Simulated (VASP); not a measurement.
# CaMg (Pmma) in VASP: further runs

The runs below take CaMg through single point, with PBEsol.

Everything below comes from runs of VASP 6.6.1. Logs are shortened: lines on timing, memory, paths and dates and some standing lists are left out, and cuts for length are marked.

### 1 The cell of the first run

It takes space group Pmma (No. 51, orthorhombic). Conventional cell: a = 5.612 Å, b = 3.855 Å, c = 5.633 Å, α = 90.00°, β = 90.00°, γ = 90.00°. Within 4.5 Å of Ca (site symmetry mm2) lie 8 Mg at 3.40 to 3.43 Å and 6 Ca at 3.85 to 4.01 Å. Within 4.5 Å of Mg (site symmetry mm2) lie 8 Ca at 3.40 to 3.43 Å and 6 Mg at 3.85 to 4.04 Å.

### 2 Single point, PBEsol

Input file INCAR:

```
  ALGO = Normal
  EDIFF = 1E-6
  ENCUT = 520
  GGA = PS
  ISIF = 2
  ISMEAR = -1
  LASPH = True
  LCHARG = True
  LELF = True
  LREAL = False
  LVHAR = True
  LWAVE = False
  NBANDS = 20
  NELM = 100
  PREC = Accurate
  SIGMA = 0.3
```

Input file KPOINTS:

```
k-points
0
Gamma
  4 6 4
```

Input file POSCAR:

```
CaMg
1.0
    5.6117898112      0.0000000000      0.0000000000
    0.0000000000      3.8548258023      0.0000000000
    0.0000000000      0.0000000000      5.6332208546
Ca Mg
2 2
Direct
    0.7500000000      0.5000000000      0.7454300000
    0.2500000000      0.5000000000      0.2545700000
    0.7500000000      0.0000000000      0.2422880000
    0.2500000000      0.0000000000      0.7577120000
```

Potentials or basis: VASP PAW PBE potentials, release 64 (Ca_sv, Mg).

Command:

```bash
> cat potpaw_PBE.64/Ca_sv/POTCAR potpaw_PBE.64/Mg/POTCAR > POTCAR
> mpirun -np 1 vasp_std > vasp.out
```

OUTCAR:

```text
EDIFF = 1E-6
   ENCUT = 520
   GGA = PS
   ISIF = 2
   ISMEAR = -1
   LASPH = True
   LREAL = False
   NELM = 100
   PREC = Accurate

 ion  position               nearest neighbor table
   1  0.750  0.500  0.745-   3 3.40   3 3.40   4 3.40   4 3.40   4 3.40   4 3.40
   2  0.250  0.500  0.255-   4 3.40   4 3.40   3 3.40   3 3.40   3 3.40   3 3.40
   3  0.750  0.000  0.242-   1 3.40   1 3.40   2 3.40   2 3.40   2 3.40   2 3.40
   4  0.250  0.000  0.758-   2 3.40   2 3.40   1 3.40   1 3.40   1 3.40   1 3.40

  LATTYP: Found a simple orthorhombic cell.
 ALAT       =     3.8548258023
 B/A-ratio  =     1.4557829845
 C/A-ratio  =     1.4613425207

  Lattice vectors:

 A1 = (   0.0000000000,  -3.8548258023,   0.0000000000)
 A2 = (   5.6117898112,   0.0000000000,   0.0000000000)
 A3 = (   0.0000000000,   0.0000000000,   5.6332208546)

Analysis of symmetry for initial positions (statically):
=====================================================================
 Subroutine PRICEL returns:
 Original cell was already a primitive cell.

 Routine SETGRP: Setting up the symmetry group for a
 simple orthorhombic supercell.

 Subroutine GETGRP returns: Found  8 space group operations
 (whereof  4 operations were pure point group operations)
 out of a pool of  8 trial point group operations.

The static configuration has the point symmetry C_2h.
 The point group associated with its full space group is D_2h.

Analysis of symmetry for dynamics (positions and initial velocities):
=====================================================================
 Subroutine PRICEL returns:
 Original cell was already a primitive cell.

 Routine SETGRP: Setting up the symmetry group for a
 simple orthorhombic supercell.

 Subroutine GETGRP returns: Found  8 space group operations
 (whereof  4 operations were pure point group operations)
 out of a pool of  8 trial point group operations.

The dynamic configuration has the point symmetry C_2h.
 The point group associated with its full space group is D_2h.

 Subroutine INISYM returns: Found  8 space group operations
 (whereof  4 operations are pure point group operations),
 and found     1 'primitive' translations

----------------------------------------------------------------------------------------

                                     Primitive cell

  volume of cell :     121.8605

  direct lattice vectors                    reciprocal lattice vectors
     5.611789811  0.000000000  0.000000000     0.178196268  0.000000000  0.000000000
     0.000000000  3.854825802  0.000000000     0.000000000  0.259415095  0.000000000
     0.000000000  0.000000000  5.633220855     0.000000000  0.000000000  0.177518337

  length of vectors
     5.611789811  3.854825802  5.633220855     0.178196268  0.259415095  0.177518337

  position of ions in fractional coordinates (direct lattice)
     0.750000000  0.500000000  0.745430000
     0.250000000  0.500000000  0.254570000
     0.750000000  0.000000000  0.242288000
     0.250000000  0.000000000  0.757712000

  ion indices of the primitive-cell ions
   primitive index   ion index
                 1           1
                 2           2
                 3           3
                 4           4

----------------------------------------------------------------------------------------

 KPOINTS: k-points

Automatic generation of k-mesh.
 Grid dimensions read from file:
 generate k-points for:    4    6    4

 Generating k-lattice:

  Cartesian coordinates                     Fractional coordinates (reciprocal lattice)
     0.044549067  0.000000000  0.000000000     0.250000000  0.000000000  0.000000000
     0.000000000  0.043235849  0.000000000     0.000000000  0.166666667  0.000000000
     0.000000000  0.000000000  0.044379584     0.000000000  0.000000000  0.250000000

  Length of vectors
     0.044549067  0.043235849  0.044379584

  Shift w.r.t. Gamma in fractional coordinates (k-lattice)
     0.000000000  0.000000000  0.000000000

 Subroutine IBZKPT returns following result:
 ===========================================

 Found     36 irreducible k-points:

 Following reciprocal coordinates:
            Coordinates               Weight
  0.000000  0.000000  0.000000      1.000000
  0.250000  0.000000  0.000000      2.000000
  0.500000  0.000000  0.000000      1.000000
  0.000000  0.166667  0.000000      2.000000
  0.250000  0.166667  0.000000      4.000000
  0.500000  0.166667  0.000000      2.000000
[... 16 lines left out ...]
  0.250000  0.500000  0.250000      4.000000
  0.500000  0.500000  0.250000      2.000000
 [... further k-points ...]
   k-points           NKPTS =     36   k-points in BZ     NKDIM =     36   number of bands    NBANDS=     20
   number of dos      NEDOS =    301   number of ions     NIONS =      4
   total plane-waves  NPLWV =  52920
   dimension x,y,z NGX =    42 NGY =   30 NGZ =   42
   dimension x,y,z NGXF=    84 NGYF=   60 NGZF=   84
   ions per type =               2   2
   NGX,Y,Z   is equivalent  to a cutoff of  12.44, 12.94, 12.39 a.u.
   NGXF,Y,Z  is equivalent  to a cutoff of  24.88, 25.88, 24.79 a.u.
 SYSTEM =  unknown system
   PREC   = accura    normal or accurate (medium, high low for compatibility)
   ISTART =      0    job   : 0-new  1-cont  2-samecut
   ICHARG =      2    charge: 1-file 2-atom 10-const
   ISPIN  =      1    spin polarized calculation?
   LNONCOLLINEAR =      F non collinear calculations
   LSORBIT =      F    spin-orbit coupling
   LASPH  =      T    aspherical Exc in radial PAW
   ENCUT  =  520.0 eV  38.22 Ry    6.18 a.u.  10.43  7.17 10.47*2*pi/ulx,y,z
   NELM   =    100;   NELMIN=  2; NELMDL= -5     # of ELM steps
   EDIFF  = 0.1E-05   stopping-criterion for ELM
   LREAL  =      F    real-space projection
[... 7 lines left out ...]
   TEBEG  =    0.0;   TEEND  =   0.0 temperature during run
   PSTRESS=    0.0 pullay stress
   NELECT =      24.0000    total number of electrons
   NUPDOWN=      -1.0000    fix difference up-down
   EMIN   =  10.00;   EMAX   =-10.00  energy-range for DOS
   EFERMI =   0.00;   METHOD = LEGACY
   ISMEAR =    -1;   SIGMA  =   0.30  broadening in eV -4-tet -1-fermi 0-gaus
   EFERMI_NEDOS =   21; number of points for ismear=-14 and -15
   IALGO  =     38    algorithm
   IMIX   =      4    mixing-type and parameters
     AMIX     =   0.40;   BMIX     =  1.00
     AMIX_MAG =   1.60;   BMIX_MAG =  1.00
  volume/ion in A,a.u.               =      30.47       205.59
  Fermi-wavevector in a.u.,A,eV,Ry     =   0.952484  1.799933 12.343551  0.907225
  Thomas-Fermi vector in A             =   2.081051
   LORBIT       =      0    0 simple, 1 ext, 2 COOP (PROOUT), +10 PAW based schemes
   GGA     = PS    functional components
   LHFCALC =     F    Hartree Fock is set to
   AEXX    =    0.0000 exact exchange contribution
   IVDW    =     0    specifies the selected vdW correction
   LEPSILON=     F    determine dielectric tensor
   LRPA    =     F    only Hartree local field effects (RPA)
 non-spin polarized calculation
  energy-cutoff  :      520.00
  volume of cell :      121.86
 maximum number of plane-waves:      3327
 NGX is ok and might be reduce to    42
   NGX = 21   NGY = 15   NGZ = 21

 number of electron      24.0000001 magnetization

 Free energy of the ion-electron system (eV)
  ---------------------------------------------------
  ext. energy  EPLUGINS =         0.00000000
  ---------------------------------------------------
  free energy    TOTEN  =        -8.52520857 eV

  energy without entropy =       -7.61933047  energy(sigma->0) =       -8.07226952

 E-fermi :   2.2247     XC(G=0):  -8.3071

 val. band max:        2.2152143654   @ k =   0.2500   0.3333   0.0000
 cond. band min:       2.3221792286   @ k =   0.0000   0.0000   0.5000
 fundamental gap:      0.1069648632
 Fermi energy:         2.2246858501

 k-point     1 :       0.0000    0.0000    0.0000
  band No.  band energies     occupation
      1     -38.9733      2.00000
      2     -38.9653      2.00000
      3     -20.1013      2.00000
      4     -20.1008      2.00000
      5     -20.0393      2.00000
      6     -20.0385      2.00000
[... 12 lines left out ...]
     19       6.1206      0.00000
     20       6.1751      0.00000

 k-point     2 :       0.2500    0.0000    0.0000
  band No.  band energies     occupation
      1     -38.9721      2.00000
      2     -38.9664      2.00000
      3     -20.0933      2.00000
      4     -20.0918      2.00000
      5     -20.0492      2.00000
      6     -20.0474      2.00000
[... 12 lines left out ...]
     19       5.6097      0.00003
     20       6.0499      0.00001

 k-point     3 :       0.5000    0.0000    0.0000
  band No.  band energies     occupation
      1     -38.9692      2.00000
      2     -38.9692      2.00000
      3     -20.0746      2.00000
      4     -20.0746      2.00000
      5     -20.0673      2.00000
      6     -20.0673      2.00000
[... 12 lines left out ...]
     19       5.7125      0.00002
     20       5.7125      0.00002

 k-point     4 :       0.0000    0.1667    0.0000
  band No.  band energies     occupation
      1     -38.9718      2.00000
      2     -38.9638      2.00000
      3     -20.0985      2.00000
      4     -20.0979      2.00000
      5     -20.0554      2.00000
      6     -20.0420      2.00000
[... 429 lines left out ...]
 k-point    23 :       0.2500    0.5000    0.2500
  band No.  band energies     occupation
      1     -38.9653      2.00000
      2     -38.9614      2.00000
      3     -20.1222      2.00000
      4     -20.1132      2.00000
      5     -20.0939      2.00000
      6     -20.0653      2.00000
[... 12 lines left out ...]
     19       5.0275      0.00018
     20       5.5915      0.00003

 k-point    24 :       0.5000    0.5000    0.2500
  band No.  band energies     occupation
      1     -38.9633      2.00000
      2     -38.9633      2.00000
      3     -20.1176      2.00000
      4     -20.1176      2.00000
      5     -20.0871      2.00000
      6     -20.0871      2.00000
[... 12 lines left out ...]
     19       5.0922      0.00014
     20       5.0922      0.00014

 [... further k-points ...]

------------------------ aborting loop because EDIFF is reached ----------------------------------------

  FORCE on cell =-STRESS in cart. coord.  units (eV):
  Direction    XX          YY          ZZ          XY          YZ          ZX
  --------------------------------------------------------------------------------------
  -------------------------------------------------------------------------------------
  Total       -0.0720895      0.2418666     -0.2119396      0.0000000      0.0000000     -0.0000000
  in kB       -0.9478059      3.1799735     -2.7865045      0.0000000      0.0000000     -0.0000000
  external PRESSURE =      -0.1847789 kB  Pullay stress =       0.0000000 kB

 VOLUME and BASIS-vectors are now :
 -----------------------------------------------------------------------------
  energy-cutoff  :      520.00
  volume of cell :      121.86
      direct lattice vectors                 reciprocal lattice vectors
     5.611789811  0.000000000  0.000000000     0.178196268  0.000000000  0.000000000
     0.000000000  3.854825802  0.000000000     0.000000000  0.259415095  0.000000000
     0.000000000  0.000000000  5.633220855     0.000000000  0.000000000  0.177518337

 POSITION                                       TOTAL-FORCE (eV/Angst)
 -----------------------------------------------------------------------------------
      4.20884      1.92741      4.19917         0.000000     -0.000000     -0.008072
      1.40295      1.92741      1.43405         0.000000      0.000000      0.008072
      4.20884      0.00000      1.36486         0.000000     -0.000000      0.015157
      1.40295      0.00000      4.26836         0.000000     -0.000000     -0.015157
 -----------------------------------------------------------------------------------
    total drift:                                0.000000      0.000000      0.000000

  FREE ENERGIE OF THE ION-ELECTRON SYSTEM (eV)
  ---------------------------------------------------
  free  energy   TOTEN  =        -8.5252085698 eV

  energy  without entropy=       -7.6193304669  energy(sigma->0) =       -8.07226952
```

It took 52 s on 1 thread of Intel Xeon Platinum 8488C (Sapphire Rapids), shared host; peak memory 0.26 GiB.

What came out:

| Property | Result |
| --- | --- |
| Free energy | -8.5252 eV |
| Pressure | 0.0 GPa |
| Largest force | 0.015 eV/Å |
| Band gap on the k mesh | zero (bands 12 and 13 overlap by 0.62 eV) |

Forces on the atoms (eV/Å):
```
Ca   0.000  0.000 -0.008
Ca   0.000  0.000  0.008
Mg   0.000  0.000  0.015
Mg   0.000  0.000 -0.015
```

Caveat: so wide a smearing shifts energies and pressures; the PAW data sets were made with another functional, which shifts forces and pressure a little.

### 3 Single point, PBEsol

This run uses another cell than the first one, of 31.30 Å³/atom.

Input file INCAR:

```
SYSTEM = CaMg
PREC     = Accurate       ! precision mode
ENCUT    = 520            ! plane-wave cutoff, eV
EDIFF    = 1E-6           ! SCF threshold, eV
ISMEAR   = -1             ! smearing method
SIGMA    = 0.3            ! smearing width, eV
LREAL    = .FALSE.        ! projectors in reciprocal space
LASPH    = .TRUE.         ! aspherical terms in the spheres
NELM     = 60             ! most SCF steps
ALGO     = Normal         ! electronic algorithm
ISIF     = 2              ! what is computed and relaxed
LWAVE    = .FALSE.        ! write WAVECAR
LCHARG   = .FALSE.        ! write CHGCAR
GGA      = PS             ! functional
NBANDS   = 20             ! bands
```

Input file KPOINTS:

```
regular mesh
0
G
  4 6 4
  0 0 0
```

Input file POSCAR:

```
CaMg
1.0
    5.6625780000      0.0000000000      0.0000000000
    0.0000000000      3.8897130000      0.0000000000
    0.0000000000      0.0000000000      5.6842030000
Ca Mg
2 2
Direct
    0.7500000000      0.5000000000      0.7454300000
    0.2500000000      0.5000000000      0.2545700000
    0.7500000000      0.0000000000      0.2422880000
    0.2500000000      0.0000000000      0.7577120000
```

Potentials or basis: VASP PAW PBE potentials, release 64 (Ca_sv, Mg).

Command:

```bash
> cat potpaw_PBE.64/Ca_sv/POTCAR potpaw_PBE.64/Mg/POTCAR > POTCAR
> mpirun -np 1 vasp_std > vasp.out
```

It took 50 s on 1 thread of Intel Xeon Platinum 8488C (Sapphire Rapids), shared host; peak memory 0.26 GiB.

It converged, with:

```yaml
Free_energy: -8.5183 eV
Pressure: -0.7 GPa
Largest_force: 0.014 eV/Å
Band_gap_on_the_k_mesh: zero (bands 12 and 13 overlap by 0.60 eV)
```

Forces in eV/Å, atoms in the order of the input:
```
Ca   0.000  0.000 -0.006
Ca   0.000  0.000  0.006
Mg   0.000  0.000  0.014
Mg   0.000  0.000 -0.014
```

Stress tensor (GPa, compression positive):
```
-0.75  0.00  0.00
 0.00 -0.36  0.00
 0.00  0.00 -0.92
```

Levels at points of the mesh, in eV from the Fermi level:
```tsv
k point	band 9	band 10	band 11	band 12	band 13	band 14	band 15	band 16
(0.00, 0.00, 0.00)	-5.14	-1.95	-0.42	-0.39	0.22	1.00	1.06	3.01
(0.50, 0.00, 0.00)	-3.92	-3.92	0.12	0.12	0.13	0.13	2.13	2.13
(0.00, 0.50, 0.00)	-2.83	-2.37	-0.30	-0.29	-0.28	1.37	1.83	2.21
(0.50, 0.50, 0.00)	-2.06	-2.06	-1.17	-1.17	0.61	0.61	2.05	2.05
(0.00, 0.00, 0.50)	-3.97	-3.90	0.10	0.14	0.15	0.19	2.08	2.15
(0.50, 0.00, 0.50)	-3.00	-3.00	-2.47	-2.47	1.76	1.76	2.21	2.21
(0.00, 0.50, 0.50)	-2.11	-2.01	-1.20	-1.16	0.62	0.62	2.05	2.08
(0.50, 0.50, 0.50)	-1.82	-1.82	-0.32	-0.32	-0.27	-0.27	0.35	0.35
```

Caveat: so wide a smearing shifts energies and pressures; the PAW data sets were made with another functional, which shifts forces and pressure a little.

### 4 Single point, PBEsol

This run uses another cell than the first one, of 32.13 Å³/atom.

Input file INCAR:

```
ALGO = Normal
EDIFF = 1E-6
ENCUT = 520
GGA = PS
ISIF = 2
ISMEAR = -1
LASPH = True
LCHARG = False
LREAL = False
LWAVE = False
NBANDS = 20
NELM = 80
PREC = Accurate
SIGMA = 0.3
```

Input file KPOINTS:

```
k-points
0
Gamma
  4 6 4
```

Input file POSCAR:

```
CaMg
1.0
    5.7124711259      0.0000000000      0.0000000000
    0.0000000000      3.9239853650      0.0000000000
    0.0000000000      0.0000000000      5.7342866643
Ca Mg
2 2
Direct
    0.7500000000      0.5000000000      0.7454300000
    0.2500000000      0.5000000000      0.2545700000
    0.7500000000      0.0000000000      0.2422880000
    0.2500000000      0.0000000000      0.7577120000
```

Command:

```bash
> cat potpaw_PBE.64/Ca_sv/POTCAR potpaw_PBE.64/Mg/POTCAR > POTCAR
> mpirun -np 1 vasp_std > vasp.out
```

Wall time 58 s (1 thread of Intel Xeon Platinum 8488C (Sapphire Rapids), shared host); peak memory 0.28 GiB.

Results (log left out):

```yaml
Free_energy: -8.4984 eV
Pressure: -1.3 GPa
Largest_force: 0.012 eV/Å
Band_gap_on_the_k_mesh: zero (bands 12 and 13 overlap by 0.58 eV)
```

Forces on the atoms (eV/Å):
```
Ca   0.000  0.000 -0.005
Ca   0.000  0.000  0.005
Mg   0.000  0.000  0.012
Mg   0.000  0.000 -0.012
```

Stress tensor (GPa, compression positive):
```
-1.33  0.00  0.00
 0.00 -0.96  0.00
 0.00  0.00 -1.49
```

Levels at points of the mesh, in eV from the Fermi level:
| k point | band 9 | band 10 | band 11 | band 12 | band 13 | band 14 | band 15 | band 16 |
| --- | --- | --- | --- | --- | --- | --- | --- | --- |
| (0.00, 0.00, 0.00) | -5.08 | -1.93 | -0.43 | -0.40 | 0.21 | 1.01 | 1.07 | 2.96 |
| (0.50, 0.00, 0.00) | -3.88 | -3.88 | 0.12 | 0.12 | 0.13 | 0.13 | 2.10 | 2.10 |
| (0.00, 0.50, 0.00) | -2.82 | -2.34 | -0.28 | -0.27 | -0.26 | 1.27 | 1.82 | 2.18 |
| (0.50, 0.50, 0.00) | -2.04 | -2.04 | -1.17 | -1.17 | 0.62 | 0.62 | 2.02 | 2.02 |
| (0.00, 0.00, 0.50) | -3.93 | -3.86 | 0.09 | 0.14 | 0.14 | 0.19 | 2.05 | 2.12 |
| (0.50, 0.00, 0.50) | -2.98 | -2.98 | -2.45 | -2.45 | 1.75 | 1.75 | 2.18 | 2.18 |
| (0.00, 0.50, 0.50) | -2.10 | -1.99 | -1.20 | -1.15 | 0.62 | 0.63 | 2.02 | 2.05 |
| (0.50, 0.50, 0.50) | -1.80 | -1.80 | -0.33 | -0.33 | -0.28 | -0.28 | 0.34 | 0.34 |

Caveat: so wide a smearing shifts energies and pressures; the PAW data sets were made with another functional, which shifts forces and pressure a little.

(Continued in part 2 of 2.)

The gap in the log of VASP goes by the Fermi energy; the results here count the filled bands.